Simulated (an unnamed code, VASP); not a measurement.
**BaLiF3 in two plane-wave programs**

Wanted: the spread between two codes on one cell, functional and k mesh. The cell is taken from a series of runs on this material, whose earlier steps may have relaxed, scaled, displaced or heated it; both programs get it as it stands.

Calculated with the unnamed code; plane waves, with VASP 6.6.1 beside it; BLYP.

## (1) Set-up

The structure is cubic, space group Pm-3m (No. 221). Conventional cell: a = 3.989 Å, b = 3.989 Å, c = 3.989 Å, α = 90.00°, β = 90.00°, γ = 90.00°. Ba has 12 F at 2.82 Å nearest. Nearest to Li lie 6 F at 1.99 Å. Nearest to F lie 2 Li at 1.99 Å and 4 Ba at 2.82 Å. Farther neighbours and most contacts between anions are not listed.

## (2) VASP: relaxation of cell and atoms, BLYP

The relaxed volume is the usual yardstick between codes: in a stiff, nearly cubic crystal its relative difference is about their pressure difference at one cell divided by the bulk modulus.

Lines of VASP's logs that name or quote its potential files are left out.

File INCAR:

```
SYSTEM = BaLiF3
PREC = Accurate
ENCUT = 600
EDIFF = 1E-6
ISMEAR = 0
SIGMA = 0.02
LREAL = .FALSE.
LASPH = .TRUE.
NELM = 100
ALGO = Normal
ISIF = 3
LWAVE = .FALSE.
LCHARG = .FALSE.
GGA = B5
ALDAX = 1.0
AGGAX = 1.0
AGGAC = 1.0
ALDAC = 0.0
IBRION = 2
NSW = 80
EDIFFG = -0.005
```

File POSCAR:

```
BaLiF3
1.0
    3.9885816400      0.0000000000      0.0000000000
    0.0000000000      3.9885816400      0.0000000000
    0.0000000000      0.0000000000      3.9885816400
Ba Li F
1 1 3
Direct
    0.0000000000      0.0000000000      0.0000000000
    0.5000000000      0.5000000000      0.5000000000
    0.0000000000      0.5000000000      0.5000000000
    0.5000000000      0.5000000000      0.0000000000
    0.5000000000      0.0000000000      0.5000000000
```

File KPOINTS:

```
regular mesh
0
G
  6 6 6
  0 0 0
```

Potentials, in the order of the species: Ba_sv, Li_sv and F (PBE family, release 64).

On the command line:

```console
$ mpirun -np 1 vasp_std > vasp.out
```

Numbers of over 12 decimals in the logs are rounded to 6 here.

The program printed:

```text
[banner, memory and clock lines left out]
POSCAR found type information on POSCAR BaLiF
 POSCAR found :  3 types and       5 ions
|                                                                             |
|                                                                             |
|     You enforced a specific xc type in the INCAR file but a different       |
|     [... a line on the potential file left out ...]
|     I HOPE YOU KNOW WHAT YOU ARE DOING!                                     |
|                                                                             |

 LDA part: xc-table for (Slater(with rela. corr.)+VWN5), standard interpolation
 POSCAR, INCAR and KPOINTS ok, starting setup
 FFT: planning ... GRIDC
 FFT: planning ... GRID_SOFT
 FFT: planning ... GRID
 WAVECAR not read
 entering main loop
N       E                     dE             d eps       ncg     rms          rms(c)
DAV:   1     0.262656465322E+03    0.26266E+03   -0.20752E+04   840   0.183E+03
DAV:   2    -0.139154539050E+02   -0.27657E+03   -0.26790E+03  1097   0.384E+02
DAV:   3    -0.280805284757E+02   -0.14165E+02   -0.14139E+02  1305   0.831E+01
DAV:   4    -0.286057239014E+02   -0.52520E+00   -0.52460E+00  1254   0.118E+01
DAV:   5    -0.286168184574E+02   -0.11095E-01   -0.11094E-01  1122   0.130E+00    0.987E+00
DAV:   6    -0.260638328774E+02    0.25530E+01   -0.11138E+01   908   0.267E+01    0.421E+00
DAV:   7    -0.260548895525E+02    0.89433E-02   -0.77409E-01  1139   0.564E+00    0.229E+00
DAV:   8    -0.260262010919E+02    0.28688E-01   -0.13803E-01   940   0.347E+00    0.465E-01
DAV:   9    -0.260230066032E+02    0.31945E-02   -0.35116E-02  1026   0.129E+00    0.149E-01
DAV:  10    -0.260232591934E+02   -0.25259E-03   -0.61306E-03   955   0.591E-01    0.855E-02
DAV:  11    -0.260230882206E+02    0.17097E-03   -0.83700E-04  1010   0.206E-01    0.150E-02
DAV:  12    -0.260230961161E+02   -0.78955E-05   -0.62054E-05  1195   0.436E-02    0.148E-02
DAV:  13    -0.260230946498E+02    0.14663E-05   -0.11232E-05  1004   0.232E-02    0.387E-03
DAV:  14    -0.260230947709E+02   -0.12105E-06   -0.56462E-07   585   0.546E-03
   1 F= -.26023095E+02 E0= -.26023095E+02  d E =-.260231E+02
       N       E                     dE             d eps       ncg     rms          rms(c)
DAV:   1    -0.274704845717E+02   -0.14474E+01   -0.28551E+01   840   0.440E+01    0.920E+00
DAV:   2    -0.261897843988E+02    0.12807E+01   -0.64966E+00   840   0.182E+01    0.149E+00
DAV:   3    -0.261288322913E+02    0.60952E-01   -0.16647E-01  1127   0.302E+00    0.918E-01
DAV:   4    -0.261065387967E+02    0.22293E-01   -0.83378E-02  1204   0.171E+00    0.236E-01
DAV:   5    -0.261070151463E+02   -0.47635E-03   -0.33252E-03   985   0.402E-01    0.123E-01
DAV:   6    -0.261072769586E+02   -0.26181E-03   -0.47982E-04  1380   0.177E-01    0.201E-02
DAV:   7    -0.261072788469E+02   -0.18883E-05   -0.46680E-05   981   0.417E-02    0.829E-03
DAV:   8    -0.261072792147E+02   -0.36777E-06   -0.26533E-06   830   0.128E-02
   2 F= -.26107279E+02 E0= -.26107279E+02  d E =-.841844E-01
       N       E                     dE             d eps       ncg     rms          rms(c)
DAV:   1    -0.261380432698E+02   -0.30764E-01   -0.61084E-01   840   0.646E+00    0.136E+00
DAV:   2    -0.261104651461E+02    0.27578E-01   -0.14834E-01   840   0.272E+00    0.226E-01
DAV:   3    -0.261091092223E+02    0.13559E-02   -0.38333E-03  1096   0.474E-01    0.136E-01
DAV:   4    -0.261086349679E+02    0.47425E-03   -0.17898E-03  1190   0.250E-01    0.360E-02
DAV:   5    -0.261086445921E+02   -0.96241E-05   -0.87590E-05  1003   0.641E-02    0.178E-02
DAV:   6    -0.261086493046E+02   -0.47125E-05   -0.10092E-05  1272   0.249E-02    0.284E-03
DAV:   7    -0.261086494512E+02   -0.14660E-06   -0.73087E-07   600   0.558E-03
   3 F= -.26108649E+02 E0= -.26108649E+02  d E =-.855547E-01
[... lines that VASP prints between these steps are left out, but for these:]
 reached required accuracy - stopping structural energy minimisation
```

From OUTCAR (step 2):

```text
 ion  position               nearest neighbor table
   1  0.000  0.000  0.000-   3 2.82   4 2.82   5 2.82   3 2.82   5 2.82   3 2.82   4 2.82   3 2.82
                             4 2.82   5 2.82   5 2.82   4 2.82   2 3.45   2 3.45   2 3.45   2 3.45
   2  0.500  0.500  0.500-   3 1.99   4 1.99   5 1.99   4 1.99   5 1.99   3 1.99   1 3.45   1 3.45
                             1 3.45   1 3.45   1 3.45   1 3.45   1 3.45   1 3.45
   3  0.000  0.500  0.500-   2 1.99   2 1.99   1 2.82   1 2.82   1 2.82   1 2.82
   4  0.500  0.500  0.000-   2 1.99   2 1.99   1 2.82   1 2.82   1 2.82   1 2.82
   5  0.500  0.000  0.500-   2 1.99   2 1.99   1 2.82   1 2.82   1 2.82   1 2.82

----------------------------------------------------------------------------------------

  volume of cell :      63.4535

  direct lattice vectors                    reciprocal lattice vectors
     3.988581640  0.000000000  0.000000000     0.250715691  0.000000000  0.000000000
     0.000000000  3.988581640  0.000000000     0.000000000  0.250715691  0.000000000
     0.000000000  0.000000000  3.988581640     0.000000000  0.000000000  0.250715691

 Following reciprocal coordinates:
            Coordinates               Weight
  0.000000  0.000000  0.000000      1.000000
  0.166667  0.000000  0.000000      6.000000
  0.333333  0.000000  0.000000      6.000000
  0.500000  0.000000  0.000000      3.000000
  0.166667  0.166667  0.000000     12.000000
  0.333333  0.166667  0.000000     24.000000
  0.500000  0.166667  0.000000     12.000000
  0.333333  0.333333  0.000000     12.000000
  0.500000  0.333333  0.000000     12.000000
  0.500000  0.500000  0.000000      3.000000
  0.166667  0.166667  0.166667      8.000000
  0.333333  0.166667  0.166667     24.000000
  0.500000  0.166667  0.166667     12.000000
[...]
11      -2.1043      2.00000
     12      -1.6731      2.00000
     13      -1.6731      2.00000
     14      -1.4059      2.00000
     15      -1.2339      2.00000
     16      -0.7673      2.00000
     17      -0.7673      2.00000
     18       7.0457      0.00000
     19       7.0457      0.00000
     20       8.1233      0.00000
     21       9.1813      0.00000

 k-point    12 :       0.3333    0.1667    0.1667
  band No.  band energies     occupation
      1     -42.1199      2.00000
      2     -24.2547      2.00000
      3     -20.0661      2.00000
      4     -19.8316      2.00000
      5     -19.7403      2.00000
      6      -9.5033      2.00000
      7      -9.4209      2.00000
      8      -9.2490      2.00000
      9      -2.7810      2.00000
     10      -2.1581      2.00000
     11      -1.9694      2.00000
     12      -1.7853      2.00000
     13      -1.6805      2.00000
     14      -1.5319      2.00000
     15      -1.1885      2.00000
     16      -0.9047      2.00000
     17      -0.8590      2.00000
     18       7.5170      0.00000
     19       7.9113      0.00000
     20       8.6816      0.00000
     21       9.1396      0.00000

 k-point    13 :       0.5000    0.1667    0.1667
  band No.  band energies     occupation
      1     -42.1197      2.00000
      2     -24.2332      2.00000
      3     -20.0584      2.00000
      4     -19.8778      2.00000
      5     -19.7364      2.00000
      6      -9.5151      2.00000
      7      -9.4140      2.00000
      8      -9.2748      2.00000
      9      -2.6563      2.00000
     10      -2.2533      2.00000
     11      -2.1945      2.00000
     12      -1.8078      2.00000
     13      -1.6138      2.00000
     14      -1.2380      2.00000
     15      -1.1505      2.00000
     16      -1.1187      2.00000
     17      -1.0135      2.00000
     18       7.8571      0.00000
     19       8.2699      0.00000
     20       8.9550      0.00000
     21       9.0104      0.00000

 k-point    14 :       0.3333    0.3333    0.1667
  band No.  band energies     occupation
      1     -42.1195      2.00000
      2     -24.2194      2.00000
      3     -20.0276      2.00000
      4     -19.8619      2.00000
      5     -19.7892      2.00000
      6      -9.5954      2.00000
      7      -9.5238      2.00000
      8      -9.2932      2.00000
      9      -2.7865      2.00000
     10      -2.1886      2.00000
     11      -1.9004      2.00000
     12      -1.7599      2.00000
     13      -1.6539      2.00000
     14      -1.4538      2.00000
     15      -1.0486      2.00000
     16      -1.0223      2.00000
     17      -0.7918      2.00000
     18       7.9515      0.00000
     19       8.3348      0.00000
     20       8.5934      0.00000
     21       9.0188      0.00000

------------------------ aborting loop because EDIFF is reached ----------------------------------------

  FORCE on cell =-STRESS in cart. coord.  units (eV):
  Direction    XX          YY          ZZ          XY          YZ          ZX
  --------------------------------------------------------------------------------------
  augment    65.70459    65.70459    65.70459    -0.00000     0.00000     0.00000
  -------------------------------------------------------------------------------------
  Total       -0.0014797     -0.0014797     -0.0014797     -0.0000000      0.0000000     -0.0000000
  in kB       -0.0346318     -0.0346318     -0.0346318     -0.0000000      0.0000000     -0.0000000
  external PRESSURE =      -0.0346318 kB  Pullay stress =       0.0000000 kB

 VOLUME and BASIS-vectors are now :
 -----------------------------------------------------------------------------
  energy-cutoff  :      600.00
  volume of cell :       68.45
      direct lattice vectors                 reciprocal lattice vectors
     4.090712550  0.000000000 -0.000000000     0.244456189 -0.000000000  0.000000000
     0.000000000  4.090712550  0.000000000    -0.000000000  0.244456189 -0.000000000
    -0.000000000  0.000000000  4.090712550     0.000000000 -0.000000000  0.244456189

 POSITION                                       TOTAL-FORCE (eV/Angst)
 -----------------------------------------------------------------------------------
      0.00000      0.00000      0.00000         0.000000      0.000000      0.000000
      2.04536      2.04536      2.04536         0.000000      0.000000      0.000000
      0.00000      2.04536      2.04536        -0.000000      0.000000      0.000000
      2.04536      2.04536      0.00000         0.000000      0.000000      0.000000
      2.04536      0.00000      2.04536         0.000000     -0.000000      0.000000
 -----------------------------------------------------------------------------------
    total drift:                                0.000000     -0.000000     -0.000000

  FREE ENERGIE OF THE ION-ELECTRON SYSTEM (eV)
  ---------------------------------------------------
  free  energy   TOTEN  =       -26.1086494512 eV

  energy  without entropy=      -26.1086494512  energy(sigma->0) =      -26.10864945

 reached required accuracy - stopping structural energy minimisation

[... 6 further parts left out ...]
```

Harder data sets than Ba_sv exist (the GW ones), and pressures, volumes and forces can shift noticeably with them.

[end of part 1 of 2]

[Lines on the potential files, build, host, timing and source positions are cut from VASP's logs without a mark.]

[Logs are printed without paths, hosts, clocks, repeated set-up lines and the standing remarks that a program may print on its own settings, such as how far it seeks lower states.]

[Hosts, paths, dates, database ids (printed as entryN), source tags and the programs' standing remarks are cut or masked in the printed files.]

[VASP runs that did not converge can be left out without a line of their own.]
